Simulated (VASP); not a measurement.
# Band edges against the vacuum: H-terminated Si(111), part 3 of 3

Aim: ionisation energy and electron affinity of H-terminated Si(111), from a slab and a bulk run lined up through core potentials.

VASP 6.6.1, plane waves and PAW; the level of theory is named at each step.

So far, gap on the k-mesh (eV): step 3 (band edges of the bulk) 0.614.

**5. Vacuum level and density of states**

Level of this step: PBE; plane waves and PAW (Si, H) (VASP).

A static run writes the electrostatic potential without exchange and correlation (LVHAR), which is flat in the vacuum and gives the level to count from. The dipole correction cancels the field that unlike faces would set up across the vacuum.

The input, INCAR:

```
SYSTEM = Si3H
PREC = Normal
ENCUT = 320
EDIFF = 1E-06
NELM = 120
ISMEAR = 0
SIGMA = 0.03
LREAL = .FALSE.
ALGO = Fast
GGA = PE
NBANDS = 21
LORBIT = 11
LWAVE = .FALSE.
LCHARG = .TRUE.
KPAR = 4
IDIPOL = 3
LDIPOL = .TRUE.
DIPOL = 0.5 0.5 0.5
LVHAR = .TRUE.
LVACPOTAV = .TRUE.
NEDOS = 1500
```

The input, POSCAR:

```
Si3H
1.0
    3.8669468306      0.0000000000      0.0000000000
    1.9334734153      3.3488741904      0.0000000000
    0.0000000000      0.0000000000     26.0440349481
Si H
6 2
Direct
    0.0000000000      0.0000000000      0.3644563621
    0.3333333300      0.3333333300      0.3938142840
    0.3333333300      0.3333333300      0.4847459216
    0.6666666700      0.6666666700      0.5152540784
    0.6666666700      0.6666666700      0.6061857160
    0.0000000000      0.0000000000      0.6355436379
    0.0000000000      0.0000000000      0.3065824226
    0.0000000000      0.0000000000      0.6934175774
```

The input, KPOINTS:

```
Automatic mesh
0
Gamma
9 9 1
0 0 0
```

The input, KPOINTS_OPT:

```
Line mode
14
Line-mode
Reciprocal
  0.00000000   0.00000000   0.00000000 GAMMA
  0.00000000  -0.50000000   0.00000000 M

  0.00000000  -0.50000000   0.00000000 M
  0.33333333  -0.33333333   0.00000000 K

  0.33333333  -0.33333333   0.00000000 K
  0.00000000   0.00000000   0.00000000 GAMMA
```

The projector-augmented-wave data sets are Si and H (PBE family, release 64).

The run is started by

```
$ mpirun -np 4 vasp_std
```

Log:

```text
[... set-up lines as in an earlier step ...]
 entering main loop
       N       E                     dE             d eps       ncg     rms          rms(c)
DAV:   1     0.865121306813E+02    0.86512E+02   -0.67623E+03   504   0.614E+02
DAV:   2    -0.322802037402E+02   -0.11879E+03   -0.11631E+03   735   0.141E+02
DAV:   3    -0.399978259573E+02   -0.77176E+01   -0.76524E+01   607   0.375E+01
DAV:   4    -0.402135890019E+02   -0.21576E+00   -0.21556E+00   812   0.782E+00
DAV:   5    -0.402180666028E+02   -0.44776E-02   -0.44775E-02   780   0.963E-01    0.966E+00
RMM:   6    -0.394778376382E+02    0.74023E+00   -0.34744E-01   514   0.238E+00    0.575E+00
RMM:   7    -0.391216638690E+02    0.35617E+00   -0.95950E-01   612   0.413E+00    0.587E-01
RMM:   8    -0.391143078924E+02    0.73560E-02   -0.82750E-02   605   0.135E+00    0.234E-01
RMM:   9    -0.391133983626E+02    0.90953E-03   -0.17777E-02   632   0.652E-01    0.191E-01
RMM:  10    -0.391127631522E+02    0.63521E-03   -0.49091E-03   656   0.351E-01    0.114E-01
RMM:  11    -0.391122978517E+02    0.46530E-03   -0.26814E-03   650   0.214E-01    0.445E-02
RMM:  12    -0.391124380318E+02   -0.14018E-03   -0.59298E-04   676   0.118E-01    0.255E-02
RMM:  13    -0.391131127550E+02   -0.67472E-03   -0.27162E-04   621   0.756E-02    0.197E-02
RMM:  14    -0.391132743027E+02   -0.16155E-03   -0.11354E-04   657   0.448E-02    0.683E-03
RMM:  15    -0.391134669295E+02   -0.19263E-03   -0.22844E-05   609   0.251E-02    0.425E-03
RMM:  16    -0.391135419250E+02   -0.74996E-04   -0.12293E-05   602   0.164E-02    0.156E-03
RMM:  17    -0.391135895407E+02   -0.47616E-04   -0.53835E-06   547   0.100E-02    0.123E-03
RMM:  18    -0.391136050786E+02   -0.15538E-04   -0.20504E-06   493   0.607E-03    0.959E-04
RMM:  19    -0.391136217592E+02   -0.16681E-04   -0.12178E-06   508   0.402E-03    0.621E-04
RMM:  20    -0.391136262655E+02   -0.45063E-05   -0.34840E-07   423   0.240E-03    0.365E-04
RMM:  21    -0.391136303725E+02   -0.41070E-05   -0.14587E-07   369   0.168E-03    0.378E-04
RMM:  22    -0.391136307268E+02   -0.35430E-06   -0.30274E-08   235   0.125E-03
 -----------------------------------------------------------------------------
|                                                                             |
|           W    W    AA    RRRRR   N    N  II  N    N   GGGG   !!!           |
|           W    W   A  A   R    R  NN   N  II  NN   N  G    G  !!!           |
|           W    W  A    A  R    R  N N  N  II  N N  N  G       !!!           |
|           W WW W  AAAAAA  RRRRR   N  N N  II  N  N N  G  GGG   !            |
|           WW  WW  A    A  R   R   N   NN  II  N   NN  G    G                |
|           W    W  A    A  R    R  N    N  II  N    N   GGGG   !!!           |
|                                                                             |
|     Did not find any points to average over, which means that no vacuum     |
|     field-free region was found. Please increase the size of  your cell     |
|     in the dimension of the dipole correction to obtain accurate            |
|     workfunction values.                                                    |
|                                                                             |
 -----------------------------------------------------------------------------

   1 F= -.39113631E+02 E0= -.39113631E+02  d E =-.865389E-11
 Start KPOINTS_OPT (optional k-point list driver)
k-point batch [1-12\42]
       N       E                     dE             ncg
DAV:   1    -0.320778220947E+03   -0.31214E+04      504
DAV:   2    -0.159581674038E+04   -0.12750E+04      725
DAV:   3    -0.169459833006E+04   -0.98782E+02      620
DAV:   4    -0.169765789383E+04   -0.30596E+01      841
DAV:   5    -0.169768601844E+04   -0.28125E-01      777
DAV:   6    -0.169768708239E+04   -0.10639E-02      849
DAV:   7    -0.169768715255E+04   -0.70157E-04      761
DAV:   8    -0.169768715752E+04   -0.49745E-05      753
DAV:   9    -0.169768715801E+04   -0.48421E-06      534
[...]
k-point batch [37-42\42]
       N       E                     dE             ncg
DAV:   1     0.277831441099E+04   -0.48728E+03      252
DAV:   2     0.215458684713E+04   -0.62373E+03      372
DAV:   3     0.210189949797E+04   -0.52687E+02      313
DAV:   4     0.210025250766E+04   -0.16470E+01      432
DAV:   5     0.210022600202E+04   -0.26506E-01      404
DAV:   6     0.210022541578E+04   -0.58623E-03      456
DAV:   7     0.210022538146E+04   -0.34326E-04      390
DAV:   8     0.210022537752E+04   -0.39405E-05      448
DAV:   9     0.210022537738E+04   -0.13242E-06      294
```

Elapsed: 20 s, on 4 MPI ranks of Intel Xeon 6975P-C (Granite Rapids), shared host; peak memory 0.9 GiB; 67 s of CPU time.

Parts of OUTCAR (step 5):

```text
   NELECT =      26.0000    total number of electrons

 dipolmoment           0.000000      0.000000     -0.000000 electrons x Angstroem

 E-fermi :  -0.8675

 k-point     1 :       0.0000    0.0000    0.0000
  band No.  band energies     occupation
    ...
      9      -1.8422      2.00000
     10      -1.4521      2.00000
     11      -1.4521      2.00000
     12      -0.9937      2.00000
     13      -0.9937      2.00000
     14       0.7750      0.00000
     15       1.1310      0.00000
     16       1.5850      0.00000
     17       2.1239      0.00000
     18       2.1239      0.00000
    ...

  Total       -0.1868480     -0.1868480     -0.6690824      0.0000000     -0.0000000      0.0000000
  in kB       -0.8876133     -0.8876133     -3.1784463      0.0000000     -0.0000000      0.0000000
  external PRESSURE =      -1.6512243 kB  Pullay stress =       0.0000000 kB

 POSITION                                       TOTAL-FORCE (eV/Angst)
 -----------------------------------------------------------------------------------
      0.00000      0.00000      9.49191        -0.000000      0.000000      0.000358
      1.93347      1.11629     10.25651        -0.000000      0.000000      0.012610
      1.93347      1.11629     12.62474         0.000000     -0.000000     -0.001771
      3.86695      2.23258     13.41930         0.000000     -0.000000      0.001771
      3.86695      2.23258     15.78752        -0.000000      0.000000     -0.012610
      0.00000      0.00000     16.55212        -0.000000      0.000000     -0.000358
      0.00000      0.00000      7.98464        -0.000000     -0.000000      0.028924
      0.00000      0.00000     18.05939         0.000000      0.000000     -0.028924
 -----------------------------------------------------------------------------------
    total drift:                                0.000000     -0.000000      0.000000

  FREE ENERGIE OF THE ION-ELECTRON SYSTEM (eV)
  ---------------------------------------------------
  free  energy   TOTEN  =       -39.1136307268 eV

  energy  without entropy=      -39.1136307268  energy(sigma->0) =      -39.11363073

 vacuum level on the upper side and lower side of the slab         3.831         3.831

[... 7 parts as in an earlier step ...]

[... 10 further parts left out ...]
```

This step gave:

```yaml
electronic_cycles: 22
fermi_energy: -0.8675 eV
least_gap_on_mesh_and_path: 1.153 eV
least_direct_gap_on_mesh_and_path: 1.769 eV
vacuum_levels: 3.831, 3.831 eV
ionisation_potentials_of_the_upper_and_lower_face: 4.825, 4.825 eV
electron_affinities_of_the_upper_and_lower_face: 3.672, 3.672 eV
```

The electronic bands at the labelled points (eV, zero at the valence-band top; v1 is the highest filled band, c1 the lowest empty one):

| point | v4 | v3 | v2 | v1 | c1 | c2 | c3 | c4 |
| --- | --- | --- | --- | --- | --- | --- | --- | --- |
| Γ | -0.46 | -0.46 | 0.00 | 0.00 | 1.77 | 2.12 | 2.58 | 3.12 |
| 0.46 of the way | -1.74 | -1.25 | -1.23 | -0.65 | 1.74 | 2.20 | 2.68 | 3.52 |
| M | -2.42 | -1.88 | -1.78 | -1.26 | 1.15 | 1.77 | 1.82 | 2.15 |
| 0.54 of the way | -3.06 | -2.80 | -2.26 | -1.79 | 2.03 | 3.05 | 3.14 | 3.14 |
| K | -3.51 | -2.91 | -2.19 | -2.19 | 2.50 | 2.64 | 2.64 | 4.57 |
| 0.46 of the way | -2.53 | -2.07 | -2.05 | -1.16 | 2.68 | 2.71 | 3.75 | 3.75 |
| Γ | -0.46 | -0.46 | 0.00 | 0.00 | 1.77 | 2.12 | 2.58 | 3.12 |

Of the projections kept (Si, H), the largest for each band there; the rest of the weight can lie on other orbitals:

| point | v4 | v3 | v2 | v1 | c1 | c2 | c3 | c4 |
| --- | --- | --- | --- | --- | --- | --- | --- | --- |
| Γ | Si 1.00 | Si 1.00 | Si 1.00 | Si 1.00 | Si 0.98 | Si 0.97 | Si 0.94 | Si 1.00 |
| M | Si 1.00 | Si 1.00 | Si 0.87 | Si 1.00 | Si 0.99 | Si 0.96 | Si 0.93 | Si 0.96 |
| K | Si 0.54 | Si 0.68 | Si 1.00 | Si 1.00 | Si 0.69 | Si 0.99 | Si 0.99 | Si 0.97 |
| Γ | Si 1.00 | Si 1.00 | Si 1.00 | Si 1.00 | Si 0.98 | Si 0.97 | Si 0.94 | Si 1.00 |

Zero at the Fermi level. Table of planar average of the electrostatic potential by height:

| height (Å) | planar average of the electrostatic potential (eV) |
| --- | --- |
| 0 | 4.70 |
| 1 | 4.70 |
| 2 | 4.70 |
| 3 | 4.70 |
| 4 | 4.70 |
| 5 | 4.70 |
| 6 | 4.69 |
| 7 | 4.55 |
| 8 | 2.77 |
| 9 | -4.01 |
| 10 | -13.2 |
| 11 | -0.0572 |
| 12 | -1.68 |
| 13 | -13.0 |
| 14 | -2.37 |
| 15 | 0.426 |
| 16 | -13.0 |
| 17 | -4.87 |
| 18 | 2.72 |
| 19 | 4.54 |
| 20 | 4.69 |
| 21 | 4.70 |
| 22 | 4.70 |
| 23 | 4.70 |
| 24 | 4.70 |
| 25 | 4.70 |

Density of states in the PAW spheres, an atom over height of the layer and energy from the Fermi level.

Values in states/eV, 22 rows by 8 columns, each cell a mean:
```
0.000 0.000 0.000 0.000 0.000 0.000 0.000 0.000
0.000 0.009 0.006 0.011 0.011 0.006 0.009 0.000
0.000 0.038 0.029 0.039 0.039 0.029 0.038 0.000
0.004 0.084 0.079 0.078 0.078 0.079 0.084 0.004
0.045 0.203 0.259 0.259 0.259 0.259 0.203 0.045
0.039 0.186 0.269 0.219 0.219 0.269 0.186 0.039
0.040 0.281 0.363 0.362 0.362 0.363 0.281 0.040
0.032 0.180 0.203 0.263 0.263 0.203 0.180 0.032
0.117 0.297 0.309 0.364 0.364 0.309 0.297 0.117
0.059 0.172 0.187 0.177 0.177 0.187 0.172 0.059
0.192 0.286 0.215 0.121 0.121 0.215 0.286 0.192
0.253 0.347 0.252 0.175 0.175 0.252 0.347 0.253
0.088 0.103 0.068 0.102 0.102 0.068 0.103 0.088
0.016 0.014 0.009 0.065 0.065 0.009 0.014 0.016
0.044 0.046 0.041 0.073 0.073 0.041 0.046 0.044
0.114 0.131 0.139 0.094 0.094 0.139 0.131 0.114
0.035 0.074 0.099 0.094 0.094 0.099 0.074 0.035
0.048 0.141 0.217 0.186 0.186 0.217 0.141 0.048
0.097 0.231 0.332 0.293 0.293 0.332 0.231 0.097
0.029 0.090 0.069 0.091 0.091 0.069 0.090 0.029
0.025 0.100 0.054 0.058 0.058 0.054 0.100 0.025
0.023 0.103 0.034 0.037 0.037 0.034 0.103 0.023
```
Columns: height of the layer (Å) from 8 to 18.1 (not evenly spaced); rows upwards: energy from the Fermi level (eV) from -7.9 to 0.5.

Valence density in the ca plane at fractional y = 0.000, with atoms of Si and H within 0.2 Å of it. It is the smooth field of the valence electrons, not physical close to the nuclei.

Ten steps, logarithmic in the rise over the least value, from '0' (-0.1 e/Å³) to '9' (1.4 e/Å³), each cell a mean:
```
44444444444444444457998756765544455544456775
44444444444444444456677777765555555555556777
44444444444444444445556677765555666655556677
44444444444444444444455667666556677766556676
44444444444444444444445566666566788766566666
44444444444444444444445566666566777766556666
44444444444444444444555677765556677665556677
44444444444444444445666777765555566555556777
44444444444444444456887767765544555554556777
44444444444444444468998705765544455444456762
```
Columns run along c (16.0 Å, from fractional 0.03 to 0.64 of the cell), rows up along a (3.9 Å). Atoms in or near the plane, at fractional coordinates: Si at (0.36, 0.00), Si at (0.64, 0.00), H at (0.31, 0.00).

Electrostatic potential energy in the ca plane at fractional y = 0.000, with atoms of Si and H within 0.2 Å of it. With pseudopotentials it is smooth inside the atoms' cores, unlike the true potential.

Values in eV, 6 rows by 16 columns, each cell a mean:
```
-46  -7   2   2   2   2 -11 -46 -11  -1   4   4   4   4   4   4
 -7  -1   2   0   0   2  -1  -6   1   3   4   4   4   4   4   4
 -1  -2   1  -4  -3   1  -3   0   3   4   4   4   4   4   4   4
 -1  -2   1  -3  -2   1  -2  -1   3   4   4   4   4   4   4   4
-16  -1   2   1   1   2  -3 -16  -1   3   4   4   4   4   4   4
-52 -10   2   3   3   2 -14 -52 -17  -4   4   4   4   4   4   4
```
Columns run along c (16.0 Å, from fractional 0.36 to 0.97 of the cell; values clipped at the 3rd and 97th percentile), rows up along a (3.9 Å). Atoms in or near the plane, at fractional coordinates: Si at (0.36, 0.00), Si at (0.64, 0.00), H at (0.69, 0.00).

The map of layer states is cut here 0.5 eV above the Fermi level, so it leaves out the states above that.

The vacuum level lies 4.82 eV above the highest filled level at the upper face; both faces agree, as the slab has next to no dipole.

The program found no field-free point at its default tolerance, but its printed level agrees with the flat part of the planar average.

**6. Lining up bulk and slab**

This step: band edges against the vacuum, PBE; plane waves and PAW (VASP 6.6.1).

Derived from the runs above.

This step gave:

* ionisation energy: 4.607 eV
* offset spread: 0.07900 eV
* bulk gap: 0.6138 eV
* slab gap: 1.153 eV
* electron affinity: 3.993 eV

The averaged core potentials of the four middle atoms lie -6.393 eV from those of the bulk run. The bulk valence top (5.617 eV), moved by that offset, is taken from the upper vacuum level (3.831 eV).

**7. Outcome**

```json
{
 "ionisation energy": "4.61 eV",
 "electron affinity": "3.99 eV"
}
```

The bulk valence-band top lies 4.61 eV below the vacuum of H-terminated Si(111), and the conduction-band bottom 3.99 eV. The slab's least gap is 1.15 eV, against 0.61 eV in the bulk. Confinement widens it, surface states can narrow it, and the two gaps need not lie at the same wave vector; the faces' own affinities count to the slab's lowest empty state. The offsets of the four middle atoms spread by 0.08 eV; a shift common to all four would not show in it. The slab is too thin to have an interior: the atoms used for the line-up lie at or next to its faces. The bulk edges are read on a mesh, so a band minimum between its points makes the gap too large and the affinity too small. One thickness was run. Semilocal band edges put the valence top too high and the gap too small.

Calculation against experiment:

```
                         quantity  measured              PBE
band gap (gap on the k-mesh) (eV)      1.12  0.61 (-0.51 eV)
```

Measured values from pmc:6179974 (2018).

**Verdict.** The band gap is off by -0.51 eV. Local and semilocal functionals usually give gaps below the measured ones. The computed gap is read on a k-mesh, which can miss the band edges. An optical gap can lie under the band gap by the exciton's binding. Zero-point and thermal motion shift the measured gap.

[Lines on the potential files, build, host, timing and source positions are cut from VASP's logs without a mark.]

[Logs are printed without paths, hosts, clocks, repeated set-up lines and the standing remarks that a program may print on its own settings, such as how far it seeks lower states.]

[Hosts, paths, dates, database ids (printed as entryN), source tags and the programs' standing remarks are cut or masked in the printed files.]

[Runs that stopped without an error message from VASP are left out.]

[In band tables of VASP the shares of atoms and orbitals are scaled to a sum of 1 inside the atoms' spheres.]
